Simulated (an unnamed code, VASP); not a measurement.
**CsAsF6 in two plane-wave programs**

Wanted: the spread between two codes on one cell, functional and k mesh. The cell is taken from a series of runs on this material, whose earlier steps may have relaxed, scaled, displaced or heated it; both programs get it as it stands.

Main program and level: unnamed code; plane waves, with VASP 6.6.1 beside it; PBEsol.

## 1. Set-up

Symmetry: R-3, No. 148, trigonal system. The conventional cell has a = 7.712 Å, b = 7.712 Å, c = 7.866 Å, α = 90.00°, β = 90.00°, γ = 120.00°. Cs has 12 F at 3.10 to 3.24 Å nearest. As has 6 F at 1.75 Å nearest. F has 1 As at 1.75 Å and 2 Cs at 3.10 to 3.24 Å nearest. Farther neighbours and most contacts between anions are not listed.

## 2. VASP: G0W0 gap, PBEsol

Quasiparticle shifts depend on high empty states and on the cores, so they are the hardest test of two PAW sets.

Lines of VASP's logs that name or quote its potential files are left out.

The run reads the wave functions of an earlier VASP run, which isn't shown here.

Input file INCAR:

```
SYSTEM = CsAsF6
PREC = Accurate
ENCUT = 520
ISMEAR = 0
SIGMA = 0.01
LREAL = .FALSE.
GGA = PS
NBANDS = 192
ALGO = EVGW0
NELMGW = 1
ENCUTGW = 141.5
NOMEGA = 64
PRECFOCK = Fast
NBANDSGW = 36
LWAVE = .FALSE.
LCHARG = .FALSE.
```

Input file POSCAR:

```
CsAsF6
1.0
    3.8558598264      2.2261817087      2.6220498946
   -3.8558598264      2.2261817087      2.6220498946
    0.0000000000     -4.4523634175      2.6220498946
Cs As F
1 1 6
Direct
    0.5000000000      0.5000000000      0.5000000000
    0.0000000000      0.0000000000      0.0000000000
    0.1895973600      0.2754783000      0.9223445700
    0.2754783000      0.9223445700      0.1895973600
    0.0776554300      0.8104026400      0.7245217000
    0.7245217000      0.0776554300      0.8104026400
    0.8104026400      0.7245217000      0.0776554300
    0.9223445700      0.1895973600      0.2754783000
```

Input file KPOINTS:

```
Automatic mesh
0
Gamma
2 2 2
0 0 0
```

PAW data sets: Cs_sv_GW, As_GW and F_GW (PBE family, release 64).

Launch:

```sh
export OMP_NUM_THREADS=3
mpirun -np 1 vasp_std
```

Numbers of over 12 decimals in the logs are rounded to 6 here.

What it wrote:

```text
[banner, memory and clock lines left out]
running    1 mpi-ranks, on    1 nodes
 distrk:  each k-point on    1 cores,    1 groups
 distr:  one band on    1 cores,    1 groups
 Offloading initialized ...    1 GPUs detected
 POSCAR found type information on POSCAR CsAsF
 POSCAR found :  3 types and       8 ions
|                                                                             |
|               ----> ADVICE to this user running VASP <----                  |
|                                                                             |
|     You enforced a specific xc type in the INCAR file but a different       |
|     [... a line on the potential file left out ...]
|     I HOPE YOU KNOW WHAT YOU ARE DOING!                                     |
|                                                                             |

|                                                                             |
|           W    W    AA    RRRRR   N    N  II  N    N   GGGG   !!!           |
|           W    W   A  A   R    R  NN   N  II  NN   N  G    G  !!!           |
|           W    W  A    A  R    R  N N  N  II  N N  N  G       !!!           |
|           W WW W  AAAAAA  RRRRR   N  N N  II  N  N N  G  GGG   !            |
|           WW  WW  A    A  R   R   N   NN  II  N   NN  G    G                |
|           W    W  A    A  R    R  N    N  II  N    N   GGGG   !!!           |
|                                                                             |
|     The default for ENCUTGWSOFT is different in this version of VASP.       |
|     please manually set ENCUTGWSOFT =141.5 in the INCAR file.               |
|                                                                             |

 LDA part: xc-table for (Slater+PW92), standard interpolation
 found WAVECAR, reading the header
 POSCAR, INCAR and KPOINTS ok, starting setup
 FFT: planning ... GRIDC
 FFT: planning ... GRID_SOFT
 FFT: planning ... GRID
 reading WAVECAR
 the WAVECAR file was read successfully
 initial charge from wavefunction

 The Fermi energy was updated, please check that it is located mid-gap
 values below the HOMO (VB) or above the LUMO (CB) will cause erroneous energies
 E-fermi :   0.6190

 calculate exact exchange contribution
 the WAVEDER file was read successfully
energies w=
    0.000    0.000    0.577    0.000    1.153    0.000    1.726    0.000
    2.296    0.000    2.861    0.000    3.420    0.000    3.973    0.000
    4.519    0.000    5.058    0.000    5.589    0.000    6.113    0.000
    6.630    0.000    7.140    0.000    7.644    0.000    8.142    0.000
    8.634    0.000    9.123    0.000    9.607    0.000   10.088    0.000
   10.568    0.000   11.046    0.000   11.525    0.000   12.005    0.000
   12.487    0.000   12.972    0.000   13.462    0.000   13.959    0.000
   14.463    0.000   14.976    0.000   15.500    0.000   16.037    0.000
   16.589    0.000   17.158    0.000   17.747    0.000   18.357    0.000
   18.994    0.000   19.659    0.000   20.358    0.000   21.094    0.000
   21.873    0.000   22.702    0.000   23.587    0.000   24.537    0.000
   25.561    0.000   26.673    0.000   27.885    0.000   29.216    0.000
   30.687    0.000   32.325    0.000   34.162    0.000   36.241    0.000
   38.616    0.000   41.360    0.000   44.566    0.000   48.367    0.000
   52.944    0.000   58.565    0.000   65.628    0.000   74.765    0.000
   87.034    0.000  104.352    0.000  130.597    0.000  174.967    0.000
 responsefunction array rank=     540
 LDA part: xc-table for (Slater+PW92), standard interpolation

 allocating  64 responsefunctions rank=   540
 shmem allocating  64 responsefunctions rank=   540
 response function shared by NCSHMEM nodes    1
 Doing            64  frequencies on each core in blocks of            64
NQ=   1    0.0000    0.0000    0.0000,
|.........|.........|.........|.........|.........|.........|.........|.........
 performed        128000 updates of chi_q(r,r)
 total number of BLAS operations        254.45 Gflops
NQ=   2    0.5000    0.0000    0.0000,
|.........|.........|.........|.........|.........|.........|.........|.........
 performed        312000 updates of chi_q(r,r)
 total number of BLAS operations        625.53 Gflops
NQ=   3    0.5000    0.5000    0.0000,
|.........|.........|.........|.........|.........|.........|.........|.........
 performed        496000 updates of chi_q(r,r)
 total number of BLAS operations       1014.57 Gflops
NQ=   4    0.5000    0.5000    0.5000,
|.........|.........|.........|.........|.........|.........|.........|.........
 performed        624000 updates of chi_q(r,r)
 total number of BLAS operations       1314.96 Gflops
 resolving degeneracies of screened two electron integrals

 calculate QP shifts <psi_nk| G(iteration)W_0 |psi_nk>: iteration 1
 entering main loop
```

Parts of OUTCAR (step 2):

```text
ion  position               nearest neighbor table
   1  0.500  0.500  0.500-
   2  0.000  0.000  0.000-   3 1.75   7 1.75   6 1.75   4 1.75   5 1.75   8 1.75
   3  0.190  0.275  0.922-   2 1.75
   4  0.275  0.922  0.190-   2 1.75
   5  0.078  0.810  0.725-   2 1.75
   6  0.725  0.078  0.810-   2 1.75
   7  0.810  0.725  0.078-   2 1.75
   8  0.922  0.190  0.275-   2 1.75

  LATTYP: Found a trigonal (rhomboedric) cell.
 ALAT       =     5.1670770897
 COS(alpha) =    -0.1137368480

 Subroutine GETGRP returns: Found  6 space group operations
 (whereof  6 operations were pure point group operations)

The static configuration has the point symmetry S_6 .

 Found      4 irreducible k-points:

   k-points           NKPTS =      4   k-points in BZ     NKDIM =      8   number of bands    NBANDS=    192

   dimension x,y,z NGX =    40 NGY =   40 NGZ =   40
   dimension x,y,z NGXF=    80 NGYF=   80 NGZF=   80

   ENCUT  =  520.0 eV  38.22 Ry    6.18 a.u.   9.61  9.61  9.61*2*pi/ulx,y,z

   NELECT =      56.0000    total number of electrons

  energy-cutoff  :      520.00
  volume of cell :      135.04
      direct lattice vectors                 reciprocal lattice vectors
     3.855859826  2.226181709  2.622049895     0.129672764  0.074866605  0.127126999
    -3.855859826  2.226181709  2.622049895    -0.129672764  0.074866605  0.127126999
     0.000000000 -4.452363417  2.622049895     0.000000000 -0.149733210  0.127126999

 k-points in reciprocal lattice and weights: Automatic mesh
   0.00000000  0.00000000  0.00000000       0.125
   0.50000000  0.00000000  0.00000000       0.375
   0.50000000  0.50000000  0.00000000       0.375
   0.50000000  0.50000000  0.50000000       0.125

 E-fermi :   0.6190

 QP shifts <psi_nk| G(iteration)W_0 |psi_nk>: iteration 1
 for sc-GW calculations column KS-energies equals QP-energies in previous step
 and V_xc(KS)=  KS-energies - (<T + V_ion + V_H > + <T+V_H+V_ion>^1  + <V_x>^1)
 k-point   1 :       0.0000    0.0000    0.0000
  band No.  KS-energies  QP-energies   sigma(KS)   V_xc(KS)     V^pw_x(r,r')   Z            occupation Imag(sigma)
    ...
     25      -2.8310      -5.0097     -25.1380     -22.3828     -30.2849       0.7908       2.0000       0.0789
     26      -2.4745      -4.7643     -25.3899     -22.4904     -30.7700       0.7897       2.0000       0.0804
     27      -2.4745      -4.7643     -25.3899     -22.4904     -30.7700       0.7897       2.0000       0.0804
     28      -2.2228      -4.4862     -25.7998     -22.9394     -31.2572       0.7913       2.0000       0.0800
     29       3.4607       6.1493     -13.4347     -16.5731     -11.4063       0.8567       0.0000      -0.0417
     30       7.5903       9.5993      -8.7639     -11.0790      -6.0864       0.8678       0.0000      -0.0442
     31       8.1719       9.8093      -7.0247      -8.9013      -4.3800       0.8726       0.0000      -0.0474
     32       8.1719       9.8093      -7.0247      -8.9013      -4.3800       0.8726       0.0000      -0.0474
    ...

 k-point   2 :       0.5000    0.0000    0.0000
  band No.  KS-energies  QP-energies   sigma(KS)   V_xc(KS)     V^pw_x(r,r')   Z            occupation Imag(sigma)
    ...
     25      -2.8630      -5.0815     -25.2673     -22.4517     -30.5586       0.7879       2.0000       0.0809
     26      -2.3652      -4.6311     -25.4638     -22.6008     -30.8079       0.7914       2.0000       0.0794
     27      -2.3043      -4.5554     -25.5791     -22.7384     -30.9246       0.7924       2.0000       0.0794
     28      -2.2402      -4.5036     -25.7266     -22.8675     -31.1547       0.7917       2.0000       0.0798
     29       4.1472       7.3085     -15.6947     -19.4643     -13.8203       0.8386       0.0000      -0.0458
     30       7.3408       9.0237      -8.2248     -10.1480      -5.6203       0.8750       0.0000      -0.0422
     31       7.7331       9.5017      -7.1727      -9.1895      -4.3967       0.8769       0.0000      -0.0468
     32       8.7169      10.9056      -8.4602     -10.9824      -5.6247       0.8678       0.0000      -0.0511
    ...

 k-point   3 :       0.5000    0.5000    0.0000
  band No.  KS-energies  QP-energies   sigma(KS)   V_xc(KS)     V^pw_x(r,r')   Z            occupation Imag(sigma)
    ...
     25      -2.8614      -5.1185     -25.0495     -22.1879     -30.3320       0.7887       2.0000       0.0813
     26      -2.4271      -4.7090     -25.4809     -22.5911     -30.8763       0.7897       2.0000       0.0804
     27      -2.3208      -4.5972     -25.6716     -22.7883     -31.1136       0.7895       2.0000       0.0804
     28      -2.2953      -4.5541     -25.7623     -22.9075     -31.1911       0.7912       2.0000       0.0803
     29       4.1208       7.2787     -15.4948     -19.2480     -13.6140       0.8414       0.0000      -0.0456
     30       7.9998       9.5819      -6.6595      -8.4536      -3.9571       0.8819       0.0000      -0.0448
     31       8.5715      10.4103      -7.7178      -9.8314      -4.9987       0.8700       0.0000      -0.0477
     32       8.7814      10.9896      -9.9364     -12.4985      -7.1324       0.8619       0.0000      -0.0532
    ...

 k-point   4 :       0.5000    0.5000    0.5000
  band No.  KS-energies  QP-energies   sigma(KS)   V_xc(KS)     V^pw_x(r,r')   Z            occupation Imag(sigma)
    ...
     25      -2.8891      -5.2075     -25.1720     -22.2177     -30.6443       0.7847       2.0000       0.0833
     26      -2.3941      -4.6893     -25.5229     -22.6116     -30.9579       0.7884       2.0000       0.0807
     27      -2.3088      -4.5696     -25.7196     -22.8608     -31.1364       0.7908       2.0000       0.0803
     28      -2.3088      -4.5696     -25.7196     -22.8608     -31.1364       0.7908       2.0000       0.0803
     29       4.2694       7.5322     -15.9027     -19.7964     -14.0380       0.8380       0.0000      -0.0459
     30       8.2181      10.0602      -8.2286     -10.3430      -5.6500       0.8713       0.0000      -0.0445
     31       8.2181      10.0602      -8.2286     -10.3430      -5.6500       0.8713       0.0000      -0.0445
     32       8.2956      10.6143      -9.6255     -12.3042      -6.8742       0.8656       0.0000      -0.0492
    ...
```

## 3. The unnamed code: G0W0 gap, PBEsol

The unnamed code runs on its default PAW (the set named soft_2) files.

The same cell, functional and mesh now go to the unnamed code, which takes its cutoff from its data sets.

Input file input.yaml:

```yaml
crystal:
  lattice:
    - [3.8558598264, 2.2261817087, 2.6220498946]
    - [-3.8558598264, 2.2261817087, 2.6220498946]
    - [0.0, -4.4523634175, 2.6220498946]
  atoms:
    - { symbol: Cs, position: [0.5, 0.5, 0.5] }
    - { symbol: As, position: [0.0, 0.0, 0.0] }
    - { symbol: F, position: [0.18959736, 0.2754783, 0.92234457] }
    - { symbol: F, position: [0.2754783, 0.92234457, 0.18959736] }
    - { symbol: F, position: [0.07765543, 0.81040264, 0.7245217] }
    - { symbol: F, position: [0.7245217, 0.07765543, 0.81040264] }
    - { symbol: F, position: [0.81040264, 0.7245217, 0.07765543] }
    - { symbol: F, position: [0.92234457, 0.18959736, 0.2754783] }
kpoints:
  mp_grid: { grid: [2, 2, 2] }
hamiltonian:
  xc: pbesol
scf:
  occupations: { method: fixed }
gw:
  n_empty_bands: 164
  ecut_chi: 141.5
  qp_bands: [v2, c2]
  qp_kpoints: [[0.0, 0.0, 0.0]]
  screening: { model: contour_deformation }
```

Launch:

```sh
dft run input.yaml --threads 8 --pin off --max-ram 18432MiB --backend cpu --events-out ev --progress --plain --runs-dir out
```

What it wrote:

```text
Engine: dft, aarch64-unknown-linux-gnu
Pseudopotentials: kind: paw
Pseudopotential: Cs, paw, valence charge 9, recommended cutoff 420 eV (normal), Cs.paw
Pseudopotential: As, paw, valence charge 15, recommended cutoff 420 eV (normal), As.paw
Pseudopotential: F, paw, valence charge 7, recommended cutoff 420 eV (normal), F.paw
Functional definition: PBEsol
  exchange = pbesol_x
  correlation = pbesol_c
Crystal: 8 atoms, lattice volume = 135.044 Å³
Basis set: ecut = 420 eV, 2655 PW (Γ)
Bands: 41, of which v1, the nominal top of the filled ones, is band 33 counted from 1 (32 counted from 0)
Symmetry: 6 space group operations
Space group: R-3 (ITA 148), of the structure as read, at distance tolerance 5.1e-5 Å
k-points: 4 of 8
Non-local potential: Cs, projectors of the file, l = 0: 3, l = 1: 2, l = 2: 2, l = 3: 2
Non-local potential: As, projectors of the file, l = 0: 2, l = 1: 2, l = 2: 3, l = 3: 1
Non-local potential: F, projectors of the file, l = 0: 2, l = 1: 2, l = 2: 1
PAW form: soft (Blöchl's): semilocal exchange-correlation on the pseudo side does not see the compensation charge
PAW frozen core: Cs, regenerated for the run's functional, and the local potential with it (the file was generated under x = pbe(κ = 0.804, μ = 0.219515), c = pbe(β = 0.066725))
PAW frozen core: As, regenerated for the run's functional, and the local potential with it (the file was generated under x = pbe(κ = 0.804, μ = 0.219515), c = pbe(β = 0.066725))
PAW frozen core: F, regenerated for the run's functional, and the local potential with it (the file was generated under x = pbe(κ = 0.804, μ = 0.219515), c = pbe(β = 0.066725))
PAW one-centre angular grid: Cs, 194 points (default); XC on 64 Gauss nodes
PAW one-centre angular grid: As, 590 points (default); XC on 64 Gauss nodes
PAW one-centre angular grid: F, 110 points (default); XC on 64 Gauss nodes
Initial density: superposition of atomic densities (neutral atoms: chi_scale 0, normalization atom), corrected by the library's trained network
Initial wavefunctions: pseudopotential atomic-orbital guess
Functional: x = pbesol(κ = 0.804, μ = 0.123457), c = pbesol(β = 0.046)
SCF iter   1: F=—  HF=-15204.598233 eV  |F-HF|=—  |Δ(HF+E_count)|=         —  Δρ=1.10e-2  dr2=9.79e-2  ethr=1.77e-3  ⟨swp⟩=5.0  Hψ=660  notcnv=0  defer=19
preconditioner: auto → Resta (q_TF=auto, 2.421 Å⁻¹)  ε∞=2.9  [insulator: Δε(μ)=5.638 eV  Ē_g=17.271 eV  n_scr=26 (ndim 8)  ℏωp=23.9 eV  f_vac=0.211  ε∞_Penn≈2.9]
SCF iter   2: F=—  HF=-15204.568492 eV  |F-HF|=—  |Δ(HF+E_count)|=   2.97e-2  Δρ=1.42e-3  dr2=9.02e-4  ethr=1.48e-4  ⟨swp⟩=2.2  Hψ=303  notcnv=0  defer=23
SCF iter   3: F=—  HF=-15204.568455 eV  |F-HF|=—  |Δ(HF+E_count)|=   3.73e-5  Δρ=5.48e-4  dr2=2.21e-4  ethr=1.37e-6  ⟨swp⟩=2.0  Hψ=295  notcnv=0  defer=23
SCF iter   4: F=—  HF=-15204.568583 eV  |F-HF|=—  |Δ(HF+E_count)|=   1.28e-4  Δρ=1.88e-4  dr2=3.14e-5  ethr=3.34e-7  ⟨swp⟩=2.2  Hψ=179  notcnv=0  defer=20
SCF iter   5: F=—  HF=-15204.568601 eV  |F-HF|=—  |Δ(HF+E_count)|=   1.87e-5  Δρ=3.30e-5  dr2=1.55e-6  ethr=4.76e-8  ⟨swp⟩=2.0  Hψ=239  notcnv=0  defer=14
SCF iter   6: F=-15204.568603 eV  HF=-15204.568603 eV  |F-HF|=3.30e-8  |Δ(HF+E_count)|=   1.55e-6  Δρ=4.43e-6  dr2=2.55e-8  ethr=1.52e-10  ⟨swp⟩=10.0  Hψ=743  notcnv=0
SCF 1 converged in 6 iterations: F = -15204.568603 eV  dr2 = 2.55e-8
  greatest PAW one-centre occupation: 1.000 electrons in one spin orbital (limit 2), on the As atom at site 1 (counted from 0), in its partial waves of l = 2
NSCF: frozen V_eff on 4 k-points
G₀W₀ screening: q 1/4
[... further progress lines ...]
NSCF: frozen V_eff on 1 k-points
NSCF: frozen V_eff on 1 k-points
SCF converged after 6 iterations
Free energy (F): -15204.568603 eV
Harris-Foulkes:  -15204.568603 eV  (|F-HF|=3.30e-8)
Internal energy: -15204.568603 eV  (E = F + TS)
E sigma→0 (E₀):  -15204.568603 eV
Fermi energy:    0.389532 eV
--- Per-component energies (eV) ---
  E_band       = -696.610996
  E_kinetic    = 1483.597408
  E_local      = -7913.869717  (includes V_loc(G=0)·N_el)
  E_nonlocal   = -185.686390
  E_hartree    = 3465.797347
  E_xc         = -720.248226
  E_vxc        = -810.464982  (∫ρ·V_xc dr)
  E_paw        = -7948.411286  (= ΣΔE_a)
  E_vpaw       = -201.795736  (= ΣTr[D̂ρ^β])
  E_aug_tail   = 0.012111  (compensation charges beyond the density's cutoff)
  E_ewald      = -3387.125094
  E_core_change = 1.365245  (= ΣΔE_core)
  E_smearing   = -0.000000  (= −TS)
  E_closure    = 0.000000  (closes the sum)
  Σ components = -15204.568603   (vs F -15204.568603, Δ=0.00e0)
--- Band table (eV) ---
  k-point 0: bands = [... 29 lower, -0.2119, 0.1373, 0.1373, 0.3895, 6.1280, 10.2073, 10.7712, 10.7712, ... 4 higher]
  k-point 1: bands = [... 29 lower, -0.2448, 0.2464, 0.3076, 0.3715, 6.8250, 9.9500, 10.3439, 11.3377, ... 4 higher]
  k-point 2: bands = [... 29 lower, -0.2465, 0.1845, 0.2903, 0.3173, 6.7967, 10.6021, 11.1765, 11.4169, ... 4 higher]
  k-point 3: bands = [... 29 lower, -0.2761, 0.2160, 0.3020, 0.3020, 6.9458, 10.8253, 10.8253, 10.9238, ... 4 higher]
--- G₀W₀: contour deformation, 5 samples at zero and on the imaginary axis and 1 off it, 8 q-points, 164 empty bands' worth ---
  eigenvalues of the whole cell's RPA ε∞ on this k-mesh (on a slab, of 1 + 4πα/V) = 1.9925, 1.9925, 2.0233; static W/v taken at q = 0 is 0.499429
  bands read: the sum over 197 bands ends inside a degenerate multiplet in 1 slot, whose members it reads at an even weight; the widest, k=3: bands 197 to 198 (counted from 1) at 1/2 each
    ik  band        ε_KS         Σx   Σc(E_QP)       V_xc       Z   E_QP_lin       E_QP  E_QP is
     0    32      0.1373   -32.1225     6.0740   -23.8337  0.7945    -2.1317    -2.0775  root
     0    33      0.3895   -32.6584     6.1439   -24.3263  0.7944    -1.8507    -1.7987  root
     0    34      6.1280   -14.7359    -2.5844   -19.9391  0.8559     8.7806     8.7468  root
     0    35     10.2073    -8.0101    -3.0182   -13.0166  0.8719    12.2201    12.1956  root
```

Elapsed: 5.8 s, on 8 threads of Arm Neoverse V2, shared host; peak memory 0.71 GiB.

The column dr2 measures how far the density is from self-consistency, as an energy; F and HF (Harris–Foulkes) agree once it is small.

## 4. Comparison

Known differences besides the potentials themselves: fixed occupations in the unnamed code, narrow Gaussian smearing in VASP; the data sets hold 66 valence electrons in the unnamed code (on its default PAW (the set named soft_2) files) and 56 in VASP; the cutoff is 420 eV in the unnamed code and 520 eV in VASP; the unnamed code makes its cores anew for this functional, VASP keeps those of its PBE data sets; VASP leaves aspherical gradient terms in its spheres out (LASPH is not set), the unnamed code keeps them; the unnamed code integrates over frequency by contour deformation, VASP on a grid of NOMEGA points; the unnamed code's G0W0 levels solve the quasiparticle equation, VASP's are linearised. Total energies have different zeros and are not compared.

The two programs side by side:

```
                   quantity  unnamed  VASP  difference
  G0W0 gap on the mesh (eV)   10.55  10.64       -0.09
Kohn-Sham gap under it (eV)    5.74   5.68       +0.05
```

## 5. What came out

| Property | Result |
| --- | --- |
| difference in G0W0 gap on the mesh (G0W0 gap, PBEsol) | -0.090 eV |

The difference in G0W0 gap on the mesh is -0.090 eV (G0W0 gap, PBEsol). The data sets hold unlike numbers of valence electrons (66 in the unnamed code and 56 in VASP), so part of the differences may come from the potentials. Such differences can come from data sets, numerical settings and the points named under the comparisons, not from the functional's error against experiment.

[Lines on the potential files, build, host, timing and source positions are cut from VASP's logs without a mark.]

[Logs are printed without paths, hosts, clocks, repeated set-up lines and the standing remarks that a program may print on its own settings, such as how far it seeks lower states.]

[Hosts, paths, dates, database ids (printed as entryN), source tags and the programs' standing remarks are cut or masked in the printed files.]

[VASP runs that did not converge can be left out without a line of their own.]
